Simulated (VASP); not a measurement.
## P2W: vacancies and antisites compared

Aim: formation energies of the vacancies and antisites of P2W, in the two limits of its composition. The start is a cell from a database of measured crystal structures.

Method: PBEsol; plane waves and PAW (W, P), in the first sound run; inputs show where later runs differ, in VASP 6.6.1.

This is a report of a sequence of runs, with most program output left out.

**1. The host crystal**

It takes space group Cmc2_1 (No. 36, orthorhombic). Conventional cell: a = 3.165 Å, b = 11.160 Å, c = 4.973 Å, α = 90.00°, β = 90.00°, γ = 90.00°. Nearest to W lie 7 P at 2.48 to 2.49 Å. P has 1 P at 2.15 Å and 3 W at 2.49 Å nearest. Nearest to P lie 1 P at 2.15 Å and 4 W at 2.48 to 2.49 Å. Farther neighbours are not listed.

**2. Relaxing the host crystal**

The later steps need the crystal at this functional's own lattice; a raised cutoff keeps the stress reliable while the cell changes.

INCAR

```
SYSTEM = P2W
PREC = Accurate
ENCUT = 350
EDIFF = 1E-06
NELM = 120
ISMEAR = 0
SIGMA = 0.05
LREAL = .FALSE.
ALGO = Normal
GGA = PS
NBANDS = 22
LORBIT = 11
LWAVE = .FALSE.
LCHARG = .FALSE.
KPAR = 8
IBRION = 2
NSW = 40
ISIF = 3
EDIFFG = -0.02
POTIM = 0.4
```

POSCAR

```
P2W
1.0
    1.5824500000     -5.5799500000      0.0000000000
    1.5824500000      5.5799500000      0.0000000000
    0.0000000000      0.0000000000      4.9732000000
W P
2 4
Direct
    0.0931400000      0.9068600000      0.5000000000
    0.9068600000      0.0931400000      0.0000000000
    0.2980000000      0.7020000000      0.3003000000
    0.7020000000      0.2980000000      0.8003000000
    0.4299000000      0.5701000000      0.6167000000
    0.5701000000      0.4299000000      0.1167000000
```

KPOINTS

```
Automatic mesh
0
Gamma
6 6 4
0 0 0
```

Potentials, in the order of the species: W and P (PBE family, release 64).

Run with:

```bash
$ mpirun -np 8 vasp_std
```

Wall time 50 s (8 MPI ranks of Intel Xeon Platinum 8488C (Sapphire Rapids), shared host); peak memory 1.9 GiB; 6.2 min of CPU time.

The k-mesh is coarse for a metal. The PAW data sets were made with PBE, which is usual practice but a small mismatch for other functionals. The data set W keeps the semicore shell frozen, which is cheaper and a little less accurate. The run keeps the 4 symmetry operations of its start, so it cannot find a distortion of lower symmetry.

Relaxation path:

| step | energy less that of the first step (eV) | largest force (eV/Å) | pressure (GPa) | volume (Å³) |
| --- | --- | --- | --- | --- |
| 1 | 0.0000 | 0.1656 | -2.49 | 87.83 |
| 2 | 0.0040 | 0.1686 | 3.51 | 85.54 |
| 3 | -0.0093 | 0.1585 | 0.17 | 86.77 |
| 4 | -0.0107 | 0.0630 | -0.01 | 86.79 |
| 5 | -0.0108 | 0.0837 | -0.07 | 86.79 |
| 6 | -0.0114 | 0.0359 | -0.04 | 86.74 |
| 7 | -0.0114 | 0.0107 | -0.02 | 86.71 |

```
conventional cell, symmetrised  before   after  change
                         a (Å)   3.165   3.153  -0.4 %
                         b (Å)  11.160  11.123  -0.3 %
                         c (Å)   4.973   4.945  -0.6 %
              volume (Å³/atom)   14.64   14.45  -1.3 %
```

The atoms that moved most (Å, as changes of fractional coordinates times the final cell):

```
atom     dx      dy      dz  length
  P4  0.000  -0.014  -0.005   0.015
  P3  0.000   0.014  -0.005   0.015
```

The relaxed structure:

```cif
data_structure
_symmetry_space_group_name_H-M 'P 1'
_symmetry_Int_Tables_number 1
_cell_length_a 5.7806
_cell_length_b 5.7806
_cell_length_c 4.9447
_cell_angle_alpha 90.000
_cell_angle_beta 90.000
_cell_angle_gamma 148.346
_cell_volume 86.71
loop_
_atom_site_label
_atom_site_type_symbol
_atom_site_fract_x
_atom_site_fract_y
_atom_site_fract_z
_atom_site_occupancy
W1 W 0.09283 0.90717 0.50048 1
W2 W 0.90717 0.09283 0.00048 1
P3 P 0.29674 0.70326 0.29936 1
P4 P 0.70326 0.29674 0.79936 1
P5 P 0.42966 0.57034 0.61716 1
P6 P 0.57034 0.42966 0.11716 1
```

This step gave:

* electronic cycles: 47
* electrons: 32
* free energy (TOTEN): -53.6469 eV
* energy at zero smearing: -53.6459 eV
* Fermi energy: 9.366 eV
* metallic: yes

The run ended after 7 ionic steps, 0.011 eV below its first step, once forces and stress met EDIFFG = -0.02.

**3. The perfect supercell**

System of this step: P2W. Symmetry: Cmc2_1, No. 36, orthorhombic system. Conventional cell: a = 3.153 Å, b = 11.123 Å, c = 4.945 Å, α = 90.00°, β = 90.00°, γ = 90.00°. W has 7 P at 2.47 to 2.49 Å nearest. Nearest to P lie 1 P at 2.16 Å and 3 W at 2.48 to 2.49 Å. Nearest to P lie 1 P at 2.16 Å and 4 W at 2.47 to 2.48 Å. Farther neighbours are not listed.

The same cell, mesh and cutoff without the defect give the energy to subtract and, in a gapped host, the band edges to count from, so that most errors cancel.

INCAR

```
SYSTEM = P2W
PREC = Normal
ENCUT = 300
EDIFF = 1E-05
NELM = 120
ISMEAR = 1
SIGMA = 0.2
LREAL = Auto
ALGO = Fast
GGA = PS
LORBIT = 11
LWAVE = .FALSE.
LCHARG = .FALSE.
KPAR = 4
NCORE = 2
```

POSCAR

```
P2W
1.0
    1.5765670832      5.5614396217      4.9446557698
    1.5765670832     -5.5614396217      4.9446557698
    9.4594024992      0.0000000000      0.0000000000
W P
12 24
Direct
    0.6574061894      0.8430688428      0.0832541613
    0.6574061894      0.8430688428      0.4165874946
    0.1574061894      0.3430688428      0.2499208280
    0.6574061894      0.8430688428      0.7499208280
    0.1574061894      0.3430688428      0.5832541613
    0.1574061894      0.3430688428      0.9165874946
    0.5930688428      0.4074061894      0.1665874946
    0.5930688428      0.4074061894      0.4999208280
    0.0930688428      0.9074061894      0.3332541613
    0.5930688428      0.4074061894      0.8332541613
    0.0930688428      0.9074061894      0.6665874946
    0.0930688428      0.9074061894      0.9999208280
    0.3529419184      0.9464204016      0.1167729467
    0.3529419184      0.9464204016      0.4501062800
    0.8529419184      0.4464204016      0.2834396133
    0.3529419184      0.9464204016      0.7834396133
    0.8529419184      0.4464204016      0.6167729467
    0.8529419184      0.4464204016      0.9501062800
    0.1964204016      0.6029419184      0.0334396133
    0.1964204016      0.6029419184      0.3667729467
    0.6964204016      0.1029419184      0.2001062800
    0.1964204016      0.6029419184      0.7001062800
    0.6964204016      0.1029419184      0.5334396133
    0.6964204016      0.1029419184      0.8667729467
    0.3789243230      0.2382383248      0.0638062254
    0.3789243230      0.2382383248      0.3971395587
    0.8789243230      0.7382383248      0.2304728920
    0.3789243230      0.2382383248      0.7304728920
    0.8789243230      0.7382383248      0.5638062254
    0.8789243230      0.7382383248      0.8971395587
    0.9882383248      0.1289243230      0.1471395587
    0.9882383248      0.1289243230      0.4804728920
    0.4882383248      0.6289243230      0.3138062254
    0.9882383248      0.1289243230      0.8138062254
    0.4882383248      0.6289243230      0.6471395587
    0.4882383248      0.6289243230      0.9804728920
```

KPOINTS

```
Automatic mesh
0
Gamma
3 3 3
0 0 0
```

Run with:

```bash
$ mpirun -np 8 vasp_std
```

It took 38 s on 8 MPI ranks; peak memory 1.9 GiB; 4.6 min of CPU time.

This step gave:

| Quantity | Value |
| --- | --- |
| electronic cycles | 18 |
| electrons | 192 |
| free energy (TOTEN) | -321.8748 eV |
| energy at zero smearing | -321.8740 eV |
| Fermi energy | 9.360 eV |

Force (size) by element, in eV/Å:

```
element  atoms    mean  spread (r.m.s.)   least  largest
      W     12  0.0856           0.0000  0.0856   0.0856
      P     24  0.0173           0.0011  0.0162   0.0184
```

The atoms with the largest values:

| atom | x, y, z (Å) | force (eV/Å) |
| --- | --- | --- |
| W1 | 3.15, -1.03, 7.42 | 0.0012, -0.0856, 0.0021 |
| W2 | 6.31, -1.03, 7.42 | 0.0012, -0.0856, 0.0021 |
| W3 | 3.15, -1.03, 2.47 | 0.0012, -0.0856, 0.0021 |
| W4 | 9.46, -1.03, 7.42 | 0.0012, -0.0856, 0.0021 |
| W5 | 6.31, -1.03, 2.47 | 0.0012, -0.0856, 0.0021 |
| W6 | 9.46, -1.03, 2.47 | 0.0012, -0.0856, 0.0021 |
| W7 | 3.15, 1.03, 4.95 | 0.0012, 0.0856, 0.0021 |
| W8 | 6.31, 1.03, 4.95 | 0.0012, 0.0856, 0.0021 |

The host is treated as a metal, as its relaxation found a gap under 0.3 eV or none, and only the neutral defect is run.

**4. Reference P**

This step: PBEsol; plane waves and PAW (P) (VASP 6.6.1).

System of this step: P. Symmetry: Cmce, No. 64, orthorhombic system. Conventional cell: a = 3.295 Å, b = 10.930 Å, c = 4.544 Å, α = 90.00°, β = 90.00°, γ = 90.00°. Nearest to P lie 3 P at 2.20 to 2.25 Å.

The reference for P is its crystal, relaxed at the cutoff of the large cell.

INCAR

```
SYSTEM = P
PREC = Normal
ENCUT = 300
EDIFF = 1E-05
NELM = 120
ISMEAR = 0
SIGMA = 0.1
LREAL = Auto
ALGO = Fast
GGA = PS
NBANDS = 16
LORBIT = 11
LWAVE = .FALSE.
LCHARG = .FALSE.
KPAR = 8
IBRION = 2
NSW = 25
ISIF = 3
EDIFFG = -0.02
POTIM = 0.4
```

POSCAR

```
P
1.0
    1.6477431241     -5.4650377251      0.0000000000
    1.6477431241      5.4650377251      0.0000000000
    0.0000000000      0.0000000000      4.5436355900
P
4
Direct
    0.4041431300      0.5958568700      0.9111848300
    0.5958568700      0.4041431300      0.0888151700
    0.0958568700      0.9041431300      0.4111848300
    0.9041431300      0.0958568700      0.5888151700
```

KPOINTS

```
Automatic mesh
0
Gamma
8 8 6
0 0 0
```

PAW data sets: P (PBE family, release 64).

Run with:

```bash
$ mpirun -np 8 vasp_std
```

Wall time 38 s (8 MPI ranks); peak memory 1.3 GiB; 4.5 min of CPU time.

After so large a change of volume the plane waves of the start cell no longer fit, so the final stress carries a basis-set error. The run keeps the 8 symmetry operations of its start, so it cannot find a distortion of lower symmetry.

Step by step:

```csv
step,energy less that of the first step (eV),largest force (eV/Å),pressure (GPa),volume (Å³)
1,0.0000,0.2865,-0.93,81.83
2,-0.0153,0.2077,-0.47,80.71
3,-0.0202,0.2850,0.47,78.39
4,-0.0227,0.2207,0.17,79.24
5,-0.0346,0.1342,-0.14,78.64
6,-0.0508,0.0504,-0.71,77.27
7,-0.0416,0.3747,-1.64,74.53
8,-0.0545,0.1365,-0.99,76.43
9,-0.0647,0.1037,-0.78,75.60
10,-0.0837,0.0241,-0.11,73.14
11,-0.0678,0.2836,1.98,68.25
12,-0.0865,0.1028,0.53,71.55
13,-0.0883,0.0592,-0.02,71.51
14,-0.0883,0.0609,-0.21,71.49
15,-0.0884,0.0603,-0.13,71.50
16,-0.0890,0.0368,-0.15,71.40
17,-0.0898,0.0384,-0.15,71.13
18,-0.0903,0.0268,-0.03,70.99
19,-0.0907,0.0104,0.21,70.70
20,-0.0909,0.0193,0.09,70.79
```

```csv
"conventional cell, symmetrised",before,after,change
a (Å),3.295,3.317,+0.7 %
b (Å),10.930,10.258,-6.2 %
c (Å),4.544,4.161,-8.4 %
volume (Å³/atom),20.46,17.70,-13.5 %
```

The atoms that moved most (Å, as changes of fractional coordinates times the final cell):

| atom | dx | dy | dz | length |
| --- | --- | --- | --- | --- |
| P1 | 0.000 | 0.102 | 0.073 | 0.126 |
| P2 | 0.000 | -0.102 | -0.073 | 0.126 |
| P4 | 0.000 | 0.102 | -0.073 | 0.126 |
| P3 | 0.000 | -0.102 | 0.073 | 0.126 |

Final coordinates:

```xyz
4
Lattice="1.6585 -5.1289 0.0000 1.6585 5.1289 0.0000 0.0000 0.0000 4.1612" Properties=species:S:1:pos:R:3 pbc="T T T"
P     1.6585    1.0855    3.8648
P     1.6585   -1.0855    0.2964
P     1.6585    4.0433    1.7842
P     1.6585   -4.0433    2.3770
```

This step gave:

```yaml
electronic_cycles: 121
electrons: 20
free_energy_toten: -23.03 eV
energy_at_zero_smearing: -23.03 eV
fermi_energy: 7.268 eV
```

The run ended after 20 ionic steps, 0.091 eV below its first step, once forces and stress met EDIFFG = -0.02.

Energy at zero smearing: -23.03176 eV.

**5. Reference W**

This step: PBEsol; plane waves and PAW (W) (VASP 6.6.1).

System of this step: W. The structure is cubic, space group Im-3m (No. 229). Conventional cell: a = 3.160 Å, b = 3.160 Å, c = 3.160 Å, α = 90.00°, β = 90.00°, γ = 90.00°. W has 8 W at 2.74 Å nearest.

The reference for W is its crystal, relaxed at the cutoff of the large cell.

INCAR: that of step 4 with these lines changed.

```diff
@@ -1,2 +1,2 @@
-SYSTEM = P
+SYSTEM = W
 PREC = Normal
@@ -5,3 +5,3 @@
 NELM = 120
-ISMEAR = 0
+ISMEAR = 1
 SIGMA = 0.1
@@ -10,3 +10,3 @@
 GGA = PS
-NBANDS = 16
+NBANDS = 9
 LORBIT = 11
```

POSCAR

```
W
1.0
   -1.5800000000      1.5800000000      1.5800000000
    1.5800000000     -1.5800000000      1.5800000000
    1.5800000000      1.5800000000     -1.5800000000
W
1
Direct
    0.0000000000      0.0000000000      0.0000000000
```

KPOINTS

```
Automatic mesh
0
Gamma
12 12 12
0 0 0
```

Potentials, in the order of the species: W (PBE family, release 64).

Run with:

```bash
$ mpirun -np 8 vasp_std
```

Run time: 5 s. Hardware: 8 MPI ranks; peak memory 0.76 GiB; 13 s of CPU time.

The run keeps the 48 symmetry operations of its start, so it cannot find a distortion of lower symmetry.

Relaxation path:

```csv
step,energy less that of the first step (eV),largest force (eV/Å),pressure (GPa),volume (Å³)
1,0.0000,0.0000,-5.57,15.78
2,0.0314,0.0000,16.82,14.80
3,-0.0051,0.0000,-0.28,15.51
4,-0.0051,0.0000,-0.06,15.50
```

```csv
"conventional cell, symmetrised",before,after,change
a (Å),3.160,3.141,-0.6 %
b (Å),3.160,3.141,-0.6 %
c (Å),3.160,3.141,-0.6 %
volume (Å³/atom),15.78,15.50,-1.8 %
```

The relaxed structure:

```xyz
1
Lattice="-1.5707 1.5707 1.5707 1.5707 -1.5707 1.5707 1.5707 1.5707 -1.5707" Properties=species:S:1:pos:R:3 pbc="T T T"
W     0.0000    0.0000    0.0000
```

Numbers from this step:

```yaml
electronic_cycles: 28
electrons: 6
free_energy_toten: -13.88 eV
energy_at_zero_smearing: -13.88 eV
fermi_energy: 7.828 eV
```

The run ended after 4 ionic steps, 0.005 eV below its first step, once forces and stress met EDIFFG = -0.02.

Energy at zero smearing: -13.87917 eV.

**6. Relaxing the defect, 35 atoms, defect W vacancy**

This step: PBEsol; plane waves and PAW (W, P) (VASP 6.6.1).

System of this step: P24W11. The cell holds 35 atoms: 11 W and 24 P. Its edges and angles: a = 7.607 Å, b = 7.607 Å, c = 9.459 Å, α = 78.0°, β = 78.0°, γ = 94.0°. It derives from P2W. Nearest the centre at fractional (0.657, 0.843, 0.083): P26 at 2.47 Å, P29 at 2.47 Å, P12 at 2.48 Å, P35 at 2.48 Å, P32 at 2.48 Å, P23 at 2.49 Å, P20 at 2.49 Å, W1 at 3.15 Å.

The host is treated as a metal, since its gap is under 0.3 eV or closed. The atoms relax at the host's fixed cell.

INCAR

```
SYSTEM = P24W11
PREC = Normal
ENCUT = 300
EDIFF = 1E-05
NELM = 120
ISMEAR = 1
SIGMA = 0.2
LREAL = Auto
ALGO = Fast
GGA = PS
LORBIT = 11
LWAVE = .FALSE.
LCHARG = .TRUE.
KPAR = 4
NCORE = 2
IBRION = 2
NSW = 50
ISIF = 2
EDIFFG = -0.03
POTIM = 0.4
MAXMIX = 40
ISYM = 2
```

POSCAR

```
P24W11
1.0
    1.5765670832      5.5614396217      4.9446557698
    1.5765670832     -5.5614396217      4.9446557698
    9.4594024992      0.0000000000      0.0000000000
W P
11 24
Direct
    0.6574061900      0.8430688400      0.4165874900
    0.1574061900      0.3430688400      0.2499208300
    0.6574061900      0.8430688400      0.7499208300
    0.1574061900      0.3430688400      0.5832541600
    0.1574061900      0.3430688400      0.9165874900
    0.5930688400      0.4074061900      0.1665874900
    0.5930688400      0.4074061900      0.4999208300
    0.0930688400      0.9074061900      0.3332541600
    0.5930688400      0.4074061900      0.8332541600
    0.0930688400      0.9074061900      0.6665874900
    0.0930688400      0.9074061900      0.9999208300
    0.3529419200      0.9464204000      0.1167729500
    0.3529419200      0.9464204000      0.4501062800
    0.8529419200      0.4464204000      0.2834396100
    0.3529419200      0.9464204000      0.7834396100
    0.8529419200      0.4464204000      0.6167729500
    0.8529419200      0.4464204000      0.9501062800
    0.1964204000      0.6029419200      0.0334396100
    0.1964204000      0.6029419200      0.3667729500
    0.6964204000      0.1029419200      0.2001062800
    0.1964204000      0.6029419200      0.7001062800
    0.6964204000      0.1029419200      0.5334396100
    0.6964204000      0.1029419200      0.8667729500
    0.3789243200      0.2382383200      0.0638062300
    0.3789243200      0.2382383200      0.3971395600
    0.8789243200      0.7382383200      0.2304728900
    0.3789243200      0.2382383200      0.7304728900
    0.8789243200      0.7382383200      0.5638062300
    0.8789243200      0.7382383200      0.8971395600
    0.9882383200      0.1289243200      0.1471395600
    0.9882383200      0.1289243200      0.4804728900
    0.4882383200      0.6289243200      0.3138062300
    0.9882383200      0.1289243200      0.8138062300
    0.4882383200      0.6289243200      0.6471395600
    0.4882383200      0.6289243200      0.9804728900
```

KPOINTS

```
Automatic mesh
0
Gamma
3 3 3
0 0 0
```

Potentials, in the order of the species: W and P (PBE family, release 64).

Run with:

```bash
$ mpirun -np 8 vasp_std
```

Run time: 4.7 min. Hardware: 8 MPI ranks; peak memory 2.4 GiB.

Relaxation path:

```
step  energy less that of the first step (eV)  largest force (eV/Å)
   1                                   0.0000                1.0185
   2                                  -0.1718                0.4692
   3                                  -0.1990                0.4979
   4                                  -0.2914                0.3369
   5                                  -0.3323                0.3181
   6                                  -0.3641                0.2362
   7                                  -0.3642                0.2305
   8                                  -0.3792                0.1893
   9                                  -0.3820                0.1717
  10                                  -0.3922                0.1089
  11                                  -0.3925                0.0991
  12                                  -0.3977                0.0714
  13                                  -0.3982                0.0755
  14                                  -0.4002                0.0434
  15                                  -0.4002                0.0433
  16                                  -0.4008                0.0212
```

The atoms that moved most (Å):

```
atom      dx      dy      dz  length
 P23   0.202  -0.022  -0.052   0.210
 P20  -0.189  -0.008  -0.052   0.196
 P35   0.060   0.038   0.101   0.124
 P32  -0.062   0.037   0.082   0.109
 P12   0.023   0.075  -0.044   0.090
 P30  -0.072  -0.022  -0.032   0.082
 P33   0.074  -0.022  -0.030   0.082
 P24  -0.002   0.011  -0.077   0.078
```

The relaxed structure:

```xyz
35
Lattice="1.5766 5.5614 4.9447 1.5766 -5.5614 4.9447 9.4594 0.0000 0.0000" Properties=species:S:1:pos:R:3 pbc="T T T"
W     6.2788   -1.0133    7.4212
W     3.1322   -1.0454    2.4364
W     9.4774   -1.0163    7.4289
W     6.3176   -1.0450    2.4519
W     9.4705   -1.0409    2.4941
W     3.1408    1.0308    4.8806
W     6.3049    1.0063    4.9428
W     4.7285   -4.5406    4.9362
W     9.4718    1.0198    4.9380
W     7.8793   -4.5428    4.9467
W    11.0338   -4.5074    4.9697
P     3.1763   -3.2254    6.3812
P     6.2922   -3.2893    6.4152
P     4.6879    2.2251    6.4149
P     9.4542   -3.2927    6.4460
P     7.8977    2.2569    6.3992
P    11.0679    2.2106    6.4478
P     1.5863   -2.2126    4.0108
P     4.7206   -2.2187    3.9835
P     2.9643    3.2928    3.9007
P     7.8828   -2.2684    3.9607
P     6.2963    3.2779    3.9488
P     9.6617    3.2784    3.9004
P     1.5749    0.7932    2.9747
P     4.7252    0.7666    3.0280
P     4.7411    0.7980    8.0488
P     7.8859    0.7792    3.0574
P     7.8783    0.8065    7.9956
P    11.0355    0.7696    8.0642
P     3.0807    4.7568    5.4916
P     6.2984    4.7464    5.5166
P     4.6677   -0.7457    5.6062
P     9.5329    4.7571    5.4942
P     7.8922   -0.7910    5.5390
P    11.0955   -0.7439    5.6252
```

This step gave:

```
electronic cycles       : 116
electrons               : 186
free energy (TOTEN)     : -304.8715 eV
energy at zero smearing : -304.8739 eV
Fermi energy            : 8.780 eV
```

Valence density in the bc plane at fractional x = 0.657, through the centre, with atoms of W and P within 0.45 Å of it. It is the smooth field of the valence electrons, not physical close to the nuclei.

Values in e/Å³, 13 rows by 16 columns, each cell a mean:
```
0.58 0.55 0.57 0.39 0.23 0.25 0.33 0.31 0.25 0.24 0.28 0.28 0.21 0.13 0.14 0.30
0.70 0.38 0.58 0.70 0.46 0.50 0.58 0.52 0.35 0.24 0.26 0.33 0.36 0.31 0.28 0.43
0.42 0.45 0.43 0.38 0.34 0.49 0.61 0.60 0.44 0.25 0.24 0.37 0.57 0.63 0.56 0.44
0.27 0.18 0.12 0.11 0.14 0.24 0.37 0.39 0.30 0.23 0.24 0.34 0.54 0.71 0.66 0.48
0.53 0.48 0.31 0.18 0.15 0.21 0.30 0.29 0.23 0.22 0.25 0.29 0.32 0.36 0.39 0.45
0.72 0.45 0.58 0.58 0.36 0.40 0.48 0.42 0.29 0.23 0.25 0.29 0.30 0.27 0.28 0.45
0.65 0.58 0.61 0.65 0.46 0.54 0.63 0.61 0.45 0.25 0.24 0.34 0.47 0.51 0.46 0.46
0.33 0.30 0.26 0.22 0.21 0.31 0.46 0.48 0.37 0.25 0.24 0.38 0.61 0.76 0.68 0.48
0.32 0.23 0.14 0.10 0.13 0.21 0.29 0.30 0.25 0.24 0.27 0.33 0.42 0.46 0.50 0.44
0.68 0.59 0.49 0.33 0.24 0.31 0.39 0.35 0.27 0.24 0.26 0.27 0.24 0.20 0.24 0.44
0.62 0.31 0.59 0.70 0.48 0.56 0.62 0.56 0.37 0.21 0.16 0.13 0.09 0.07 0.11 0.32
0.35 0.52 0.54 0.43 0.32 0.43 0.56 0.55 0.40 0.20 0.12 0.07 0.04 0.03 0.05 0.13
0.26 0.34 0.27 0.17 0.15 0.22 0.32 0.33 0.28 0.24 0.20 0.14 0.07 0.04 0.05 0.12
```
Columns run along b (7.6 Å), rows up along c (9.5 Å). Atoms in or near the plane, at fractional coordinates: W at (0.84, 0.41), W at (0.84, 0.75), P at (0.10, 0.18), P at (0.10, 0.53), P at (0.10, 0.89).

The run ended after 16 ionic steps, 0.401 eV below its first step, once the forces on the free atoms met EDIFFG = -0.03.

The 7 first neighbours (P) lie 2.48 Å from the site in the perfect crystal and 2.41 Å on average after the relaxation (-2.9 %, spread from 2.34 to 2.50 Å).

[end of part 1 of 3]

[Lines on the potential files, build, host, timing and source positions are cut from VASP's logs without a mark.]

[Logs are printed without paths, hosts, clocks, repeated set-up lines and the standing remarks that a program may print on its own settings, such as how far it seeks lower states.]

[Hosts, paths, dates, database ids (printed as entryN), source tags and the programs' standing remarks are cut or masked in the printed files.]

[Runs that stopped without an error message from VASP are left out.]

[In band tables of VASP the shares of atoms and orbitals are scaled to a sum of 1 inside the atoms' spheres.]
